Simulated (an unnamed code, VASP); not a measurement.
## Cross-check of V4GaS8 between VASP and the unnamed code

One calculation is typed for both programs; each brings its own data sets and cutoff. How far apart do they land? The cell is taken from a series of VASP runs on this material, whose earlier steps may have relaxed, scaled or displaced it; both programs get it as it stands.

Program: the unnamed code. Level of theory: plane waves, with VASP 6.6.1 beside it; single point at PBE, DFT+U. Results are calculated unless marked as measured.

**1. Set-up**

It takes space group R3m (No. 160, trigonal). The conventional cell has a = 6.799 Å, b = 6.799 Å, c = 16.782 Å, α = 90.00°, β = 90.00°, γ = 120.00°. Nearest to V lie 6 S at 2.25 to 2.52 Å. Nearest to V lie 6 S at 2.27 to 2.50 Å. Nearest to Ga lie 4 S at 2.30 to 2.32 Å. Nearest to S lie 1 Ga at 2.32 Å and 3 V at 2.51 Å. Nearest to S lie 1 Ga at 2.30 Å and 3 V at 2.50 to 2.52 Å. S has 3 V at 2.25 to 2.27 Å nearest. Farther neighbours and most contacts between anions are not listed.

**2. VASP: single point, PBE, DFT+U**

A single point gives forces, pressure and levels at one fixed geometry, so differences don't come from the geometry; what else differs is listed under the comparison.

Lines of VASP's logs that name or quote its potential files are left out.

INCAR

```
SYSTEM = V4GaS8
PREC = Normal
ENCUT = 350
EDIFF = 1E-06
NELM = 150
ISMEAR = -1
SIGMA = 0.05
LREAL = .FALSE.
ALGO = Normal
GGA = PE
NBANDS = 73
ISPIN = 2
MAGMOM = 2 2 2 -2 0 0 0 0 0 0 0 0 0
LDAU = .TRUE.
LDAUTYPE = 2
LDAUL = 2 -1 -1
LDAUU = 3.2 0 0
LDAUJ = 0 0 0
LDAUPRINT = 1
LASPH = .TRUE.
LMAXMIX = 4
LORBIT = 11
LWAVE = .FALSE.
LCHARG = .FALSE.
KPAR = 4
AMIX = 0.2
BMIX = 1E-04
AMIX_MAG = 0.8
BMIX_MAG = 1E-04
```

POSCAR

```
V4GaS8
1.0
    3.3995000000      1.9627022401      5.5940000000
   -3.3995000000      1.9627022401      5.5940000000
    0.0000000000     -3.9254044802      5.5940000000
V Ga S
4 1 8
Direct
    0.3944000000      0.3944000000      0.8115000000
    0.8115000000      0.3944000000      0.3944000000
    0.3944000000      0.8115000000      0.3944000000
    0.3903000000      0.3903000000      0.3903000000
    0.0000000000      0.0000000000      0.0000000000
    0.1384000000      0.1384000000      0.1384000000
    0.1344000000      0.1344000000      0.5863000000
    0.5863000000      0.1344000000      0.1344000000
    0.1344000000      0.5863000000      0.1344000000
    0.6245000000      0.6245000000      0.1187000000
    0.1187000000      0.6245000000      0.6245000000
    0.6245000000      0.1187000000      0.6245000000
    0.6285000000      0.6285000000      0.6285000000
```

KPOINTS

```
Automatic mesh
0
Gamma
6 6 6
0 0 0
```

Potentials, in the order of the species: V_sv, Ga_d and S (PBE family, release 64).

Run with:

```bash
> mpirun -np 4 vasp_std
```

Numbers of over 12 decimals in the logs are rounded to 6 here.

Output:

```text
[banner, memory and clock lines left out]
running    4 mpi-ranks, on    1 nodes
 distrk:  each k-point on    1 cores,    4 groups
 distr:  one band on    1 cores,    1 groups

 POSCAR found type information on POSCAR V GaS
 POSCAR found :  3 types and      13 ions
 LDA part: xc-table for (Slater+PW92), standard interpolation
 POSCAR, INCAR and KPOINTS ok, starting setup
 FFT: planning ... GRIDC
 FFT: planning ... GRID_SOFT
 FFT: planning ... GRID
 WAVECAR not read
 entering main loop
       N       E                     dE             d eps       ncg     rms          rms(c)
DAV:   1     0.123251618137E+04    0.12325E+04   -0.47312E+04 11481   0.133E+03
DAV:   2     0.985068393466E+02   -0.11340E+04   -0.10743E+04  9778   0.445E+02
DAV:   3    -0.713173672253E+02   -0.16982E+03   -0.16046E+03 11985   0.150E+02
DAV:   4    -0.821012677988E+02   -0.10784E+02   -0.10649E+02 11480   0.388E+01
DAV:   5    -0.824923324785E+02   -0.39106E+00   -0.38995E+00 12414   0.777E+00    0.482E+01
DAV:   6    -0.721171602784E+02    0.10375E+02   -0.36575E+01 11769   0.336E+01    0.225E+01
DAV:   7    -0.718497166820E+02    0.26744E+00   -0.52710E+00 12163   0.158E+01    0.194E+01
DAV:   8    -0.714830769491E+02    0.36664E+00   -0.37265E+00 12196   0.114E+01    0.151E+01
DAV:   9    -0.714684556406E+02    0.14621E-01   -0.19031E+00 10990   0.617E+00    0.639E+00
DAV:  10    -0.714583909248E+02    0.10065E-01   -0.58184E-01 11200   0.472E+00    0.418E+00
DAV:  11    -0.714629097841E+02   -0.45189E-02   -0.13445E-01 11957   0.182E+00    0.182E+00
DAV:  12    -0.714808183087E+02   -0.17909E-01   -0.48796E-02 11208   0.109E+00    0.135E+00
DAV:  13    -0.714873228446E+02   -0.65045E-02   -0.19646E-02 11475   0.591E-01    0.698E-01
DAV:  14    -0.714955097912E+02   -0.81869E-02   -0.17098E-02 11287   0.445E-01    0.454E-01
[...]
DAV:  19    -0.715187959997E+02   -0.12400E-02   -0.55852E-03 11514   0.226E-01    0.914E-02
DAV:  20    -0.715193682355E+02   -0.57224E-03   -0.13441E-03 11402   0.113E-01    0.706E-02
DAV:  21    -0.715195428587E+02   -0.17462E-03   -0.16130E-04 11280   0.473E-02    0.383E-02
DAV:  22    -0.715195822240E+02   -0.39365E-04   -0.20444E-04 11423   0.469E-02    0.280E-02
DAV:  23    -0.715196033187E+02   -0.21095E-04   -0.22605E-05 10256   0.208E-02    0.164E-02
DAV:  24    -0.715196080406E+02   -0.47219E-05   -0.10448E-05  9925   0.120E-02    0.776E-03
DAV:  25    -0.715196120976E+02   -0.40570E-05   -0.50447E-06  8295   0.980E-03    0.431E-03
DAV:  26    -0.715196126788E+02   -0.58121E-06   -0.23240E-06  6075   0.672E-03
   1 F= -.71519613E+02 E0= -.71498317E+02  d E =-.425922E-01  mag=     1.0250
```

From OUTCAR (step 2):

```text
ion  position               nearest neighbor table
   1  0.394  0.394  0.812-  11 2.25  12 2.25  13 2.29   6 2.51   9 2.52   8 2.52   2 2.84   3 2.84
                             4 2.91
   2  0.812  0.394  0.394-  12 2.25  10 2.25  13 2.29   6 2.51   9 2.52   7 2.52   1 2.84   3 2.84
                             4 2.91
   3  0.394  0.812  0.394-  11 2.25  10 2.25  13 2.29   6 2.51   8 2.52   7 2.52   1 2.84   2 2.84
                             4 2.91
   4  0.390  0.390  0.390-  10 2.27  11 2.27  12 2.27   7 2.50   9 2.50   8 2.50   1 2.91   2 2.91
                             3 2.91
   5  0.000  0.000  0.000-   7 2.30   8 2.30   9 2.30   6 2.32
   6  0.138  0.138  0.138-   5 2.32   1 2.51   3 2.51   2 2.51
   7  0.134  0.134  0.586-   5 2.30   4 2.50   2 2.52   3 2.52
   8  0.586  0.134  0.134-   5 2.30   4 2.50   3 2.52   1 2.52
   9  0.134  0.586  0.134-   5 2.30   4 2.50   2 2.52   1 2.52
  10  0.624  0.624  0.119-   2 2.25   3 2.25   4 2.27
  11  0.119  0.624  0.624-   3 2.25   1 2.25   4 2.27
  12  0.624  0.119  0.624-   2 2.25   1 2.25   4 2.27
  13  0.629  0.629  0.629-   1 2.29   2 2.29   3 2.29

  LATTYP: Found a trigonal (rhomboedric) cell.
 ALAT       =     6.8338595488
 COS(alpha) =     0.5050879945

 Subroutine GETGRP returns: Found  6 space group operations
 (whereof  6 operations were pure point group operations)

The static configuration has the point symmetry C_3v.

 Found     32 irreducible k-points:

   k-points           NKPTS =     32   k-points in BZ     NKDIM =     32   number of bands    NBANDS=     73

   dimension x,y,z NGX =    32 NGY =   32 NGZ =   32
   dimension x,y,z NGXF=    64 NGYF=   64 NGZF=   64

   ENCUT  =  350.0 eV  25.72 Ry    5.07 a.u.  10.42 10.42 10.42*2*pi/ulx,y,z

   NELECT =     113.0000    total number of electrons

 k-points in reciprocal lattice and weights: Automatic mesh
   0.00000000  0.00000000  0.00000000       0.005
   0.16666667 -0.00000000  0.00000000       0.028
   0.33333333  0.00000000 -0.00000000       0.028
   0.50000000  0.00000000 -0.00000000       0.014
   0.16666667  0.16666667 -0.00000000       0.028
   0.33333333  0.16666667 -0.00000000       0.056
   0.50000000  0.16666667 -0.00000000       0.056
  -0.33333333  0.16666667  0.00000000       0.056
  -0.16666667  0.16666667  0.00000000       0.028
[...]
-0.33333333  0.50000000  0.33333333       0.028
   0.50000000  0.50000000  0.50000000       0.005

atom =   1  type =  1  l = 2

 onsite density matrix

spin component  1

  0.3493  0.0000  0.0000  0.1031 -0.0000
  0.0000  0.4468  0.0945 -0.0000  0.1597
  0.0000  0.0945  0.3510 -0.0000  0.0915
  0.1031 -0.0000 -0.0000  0.4700  0.0000
 -0.0000  0.1597  0.0915  0.0000  0.4941

spin component  2

  0.1493  0.0000  0.0000 -0.0732 -0.0000
  0.0000  0.1970 -0.0123 -0.0000 -0.0588
  0.0000 -0.0123  0.1227 -0.0000 -0.0674
 -0.0732 -0.0000 -0.0000  0.2129 -0.0000
 -0.0000 -0.0588 -0.0674 -0.0000  0.2237

 occupancies and eigenvectors

  o =  0.0761  v =  0.0000  0.0000  0.0000  0.0000  0.0000  0.0000  0.3238  0.8052  0.0000  0.4969      0.0000  0.0000  0.0000  0.0000  0.0000  0.0000  0.0000  0.0000  0.0000  0.0000
  o =  0.1012  v =  0.0000  0.0000  0.0000  0.0000  0.0000 -0.8361  0.0000  0.0000 -0.5486 -0.0000      0.0000  0.0000  0.0000  0.0000  0.0000  0.0000  0.0000  0.0000  0.0000  0.0000
  o =  0.1824  v =  0.0000  0.0000  0.0000  0.0000  0.0000  0.0000  0.8022 -0.5120 -0.0000  0.3070      0.0000  0.0000  0.0000  0.0000  0.0000  0.0000  0.0000  0.0000  0.0000  0.0000
  o =  0.2609  v =  0.0000  0.0000  0.0000  0.0000  0.0000 -0.5486  0.0000 -0.0000  0.8361  0.0000      0.0000  0.0000  0.0000  0.0000  0.0000  0.0000  0.0000  0.0000  0.0000  0.0000
  o =  0.2848  v =  0.0000  0.0000  0.0000  0.0000  0.0000  0.0000 -0.5016 -0.2992 -0.0000  0.8117      0.0000  0.0000  0.0000  0.0000  0.0000  0.0000  0.0000  0.0000  0.0000  0.0000
[...]
o =  0.6895  v =  0.0000  0.0000  0.0000  0.0000  0.0000  0.0000 -0.5155  0.0000  0.0000 -0.8569      0.0000  0.0000  0.0000  0.0000  0.0000  0.0000  0.0000  0.0000  0.0000  0.0000
  o =  0.6895  v =  0.0000  0.0000  0.0000  0.0000  0.0000  0.8569  0.0000 -0.0000  0.5155  0.0000      0.0000  0.0000  0.0000  0.0000  0.0000  0.0000  0.0000  0.0000  0.0000  0.0000

 average (electrostatic) potential at core
       1 -74.7844       2 -74.7844       3 -74.7844       4 -73.3957       5 -63.9634
       6 -85.1481       7 -84.9210       8 -84.9210       9 -84.9210      10 -84.9907
      11 -84.9907      12 -84.9907      13 -85.2456

 E-fermi :   6.4688

 spin component 1
 k-point     1 :       0.0000    0.0000    0.0000
  band No.  band energies     occupation
    ...
     52       5.0464      1.00000
     53       5.0464      1.00000
     54       5.4681      1.00000
     55       5.4681      1.00000
     56       5.7496      1.00000
     57       6.5392      0.19651
     58       6.5392      0.19651
     59       6.9357      0.00009
     60       7.3030      0.00000
     61       7.5635      0.00000
    ...

 k-point     2 :       0.1667   -0.0000    0.0000
  band No.  band energies     occupation
    ...
     53       5.0702      1.00000
     54       5.2741      1.00000
     55       5.4674      1.00000
     56       5.6511      1.00000
     57       6.4049      0.78200
     58       6.5697      0.11740
     59       7.0848      0.00000
     60       7.2776      0.00000
     61       7.4684      0.00000
     62       7.6248      0.00000
    ...

 k-point     3 :       0.3333    0.0000   -0.0000
  band No.  band energies     occupation
    ...
     53       5.0559      1.00000
     54       5.3179      1.00000
     55       5.4241      1.00000
     56       5.4694      1.00000
     57       6.2718      0.98094
     58       6.5924      0.07789
     59       7.2133      0.00000
     60       7.2823      0.00000
     61       7.4506      0.00000
     62       7.7237      0.00000
    ...

 k-point     4 :       0.5000    0.0000   -0.0000
  band No.  band energies     occupation
    ...
     53       5.0459      1.00000
     54       5.1460      1.00000
     55       5.4090      1.00000
     56       5.4684      1.00000
     57       6.2211      0.99300
     58       6.5896      0.08204
     59       7.2365      0.00000
     60       7.2993      0.00000
     61       7.4554      0.00000
     62       7.7742      0.00000
    ...

 k-point     5 :       0.1667    0.1667   -0.0000
  band No.  band energies     occupation
    ...
     53       5.1318      1.00000
     54       5.2773      1.00000
     55       5.4193      1.00000
     56       5.5157      1.00000
     57       6.4407      0.63685
     58       6.5498      0.16513
     59       7.0602      0.00001
     60       7.2866      0.00000
     61       7.5278      0.00000
     62       7.6252      0.00000
    ...

 k-point     6 :       0.3333    0.1667   -0.0000
  band No.  band energies     occupation
    ...
     53       4.9938      1.00000
     54       5.2277      1.00000
     55       5.3770      1.00000
     56       5.4537      1.00000
     57       6.3530      0.91019
     58       6.5700      0.11669
     59       7.1377      0.00000
     60       7.3066      0.00000
     61       7.5322      0.00000
     62       7.7135      0.00000
    ...

  Total       13.2866784     13.2866784      9.3749383      0.0000000      0.0000000      0.0000000
  in kB       95.0569398     95.0569398     67.0711614      0.0000000      0.0000000      0.0000000
  external PRESSURE =      85.7283470 kB  Pullay stress =       0.0000000 kB

  energy-cutoff  :      350.00
  volume of cell :      223.95
      direct lattice vectors                 reciprocal lattice vectors
     3.399500000  1.962702240  5.594000000     0.147080453  0.084916939  0.059587653
    -3.399500000  1.962702240  5.594000000    -0.147080453  0.084916939  0.059587653
     0.000000000 -3.925404480  5.594000000     0.000000000 -0.169833878  0.059587653

 POSITION                                       TOTAL-FORCE (eV/Angst)
 -----------------------------------------------------------------------------------
      0.00000     -1.63729      8.95208         0.000000     -1.446008      0.282314
      1.41793      0.81864      8.95208         1.252280      0.723004      0.282314
     -1.41793      0.81864      8.95208        -1.252280      0.723004      0.282314
      0.00000      0.00000      6.55001         0.000000      0.000000     -1.839602
      0.00000      0.00000      0.00000         0.000000      0.000000     -0.162946
      0.00000      0.00000      2.32263         0.000000      0.000000     -0.807123
      0.00000     -1.77389      4.78343         0.000000     -0.617562      0.249492
      1.53623      0.88695      4.78343         0.534825      0.308781      0.249492
     -1.53623      0.88695      4.78343        -0.534825      0.308781      0.249492
      0.00000      1.98547      7.65091         0.000000      1.720227      0.282061
     -1.71947     -0.99273      7.65091        -1.489761     -0.860114      0.282061
      1.71947     -0.99273      7.65091         1.489761     -0.860114      0.282061
      0.00000      0.00000     10.54749         0.000000      0.000000      0.368068
 -----------------------------------------------------------------------------------
    total drift:                                0.000000      0.000000     -0.007998

  FREE ENERGIE OF THE ION-ELECTRON SYSTEM (eV)
  ---------------------------------------------------
  free  energy   TOTEN  =       -71.5196126788 eV

  energy  without entropy=      -71.4770204539  energy(sigma->0) =      -71.49831657

 total charge
# of ion       s       p       d       tot
------------------------------------------
    1        2.263   6.254   2.987  11.505
    2        2.263   6.254   2.987  11.505
    3        2.263   6.254   2.987  11.505
    4        2.242   6.238   3.108  11.588
    5        0.842   0.768  10.045  11.656
    6        1.334   2.404   0.000   3.738
    7        1.333   2.418   0.000   3.751
    8        1.333   2.418   0.000   3.751
    9        1.333   2.418   0.000   3.751
   10        1.360   2.417   0.000   3.778
   11        1.360   2.417   0.000   3.778
   12        1.360   2.417   0.000   3.778
   13        1.364   2.390   0.000   3.754
--------------------------------------------------
tot         20.652  45.071  22.114  87.837

 magnetization (x)
# of ion       s       p       d       tot
------------------------------------------
    1        0.012   0.013   1.201   1.226
    2        0.012   0.013   1.201   1.226
    3        0.012   0.013   1.201   1.226
    4       -0.023  -0.026  -1.988  -2.036
    5        0.001   0.008  -0.002   0.008
    6       -0.005  -0.059   0.000  -0.064
    7       -0.001  -0.032   0.000  -0.032
    8       -0.001  -0.032   0.000  -0.032
    9       -0.001  -0.032   0.000  -0.032
   10       -0.003  -0.081   0.000  -0.084
   11       -0.003  -0.081   0.000  -0.084
   12       -0.003  -0.081   0.000  -0.084
   13       -0.003  -0.107   0.000  -0.110
--------------------------------------------------
tot         -0.004  -0.482   1.612   1.127

[... 6 further parts left out ...]
```

The run ends at a pressure of 8.57 GPa, with forces up to 1.8 eV/Å.

[end of part 1 of 2]

[Lines on the potential files, build, host, timing and source positions are cut from VASP's logs without a mark.]

[Logs are printed without paths, hosts, clocks, repeated set-up lines and the standing remarks that a program may print on its own settings, such as how far it seeks lower states.]

[Hosts, paths, dates, database ids (printed as entryN), source tags and the programs' standing remarks are cut or masked in the printed files.]
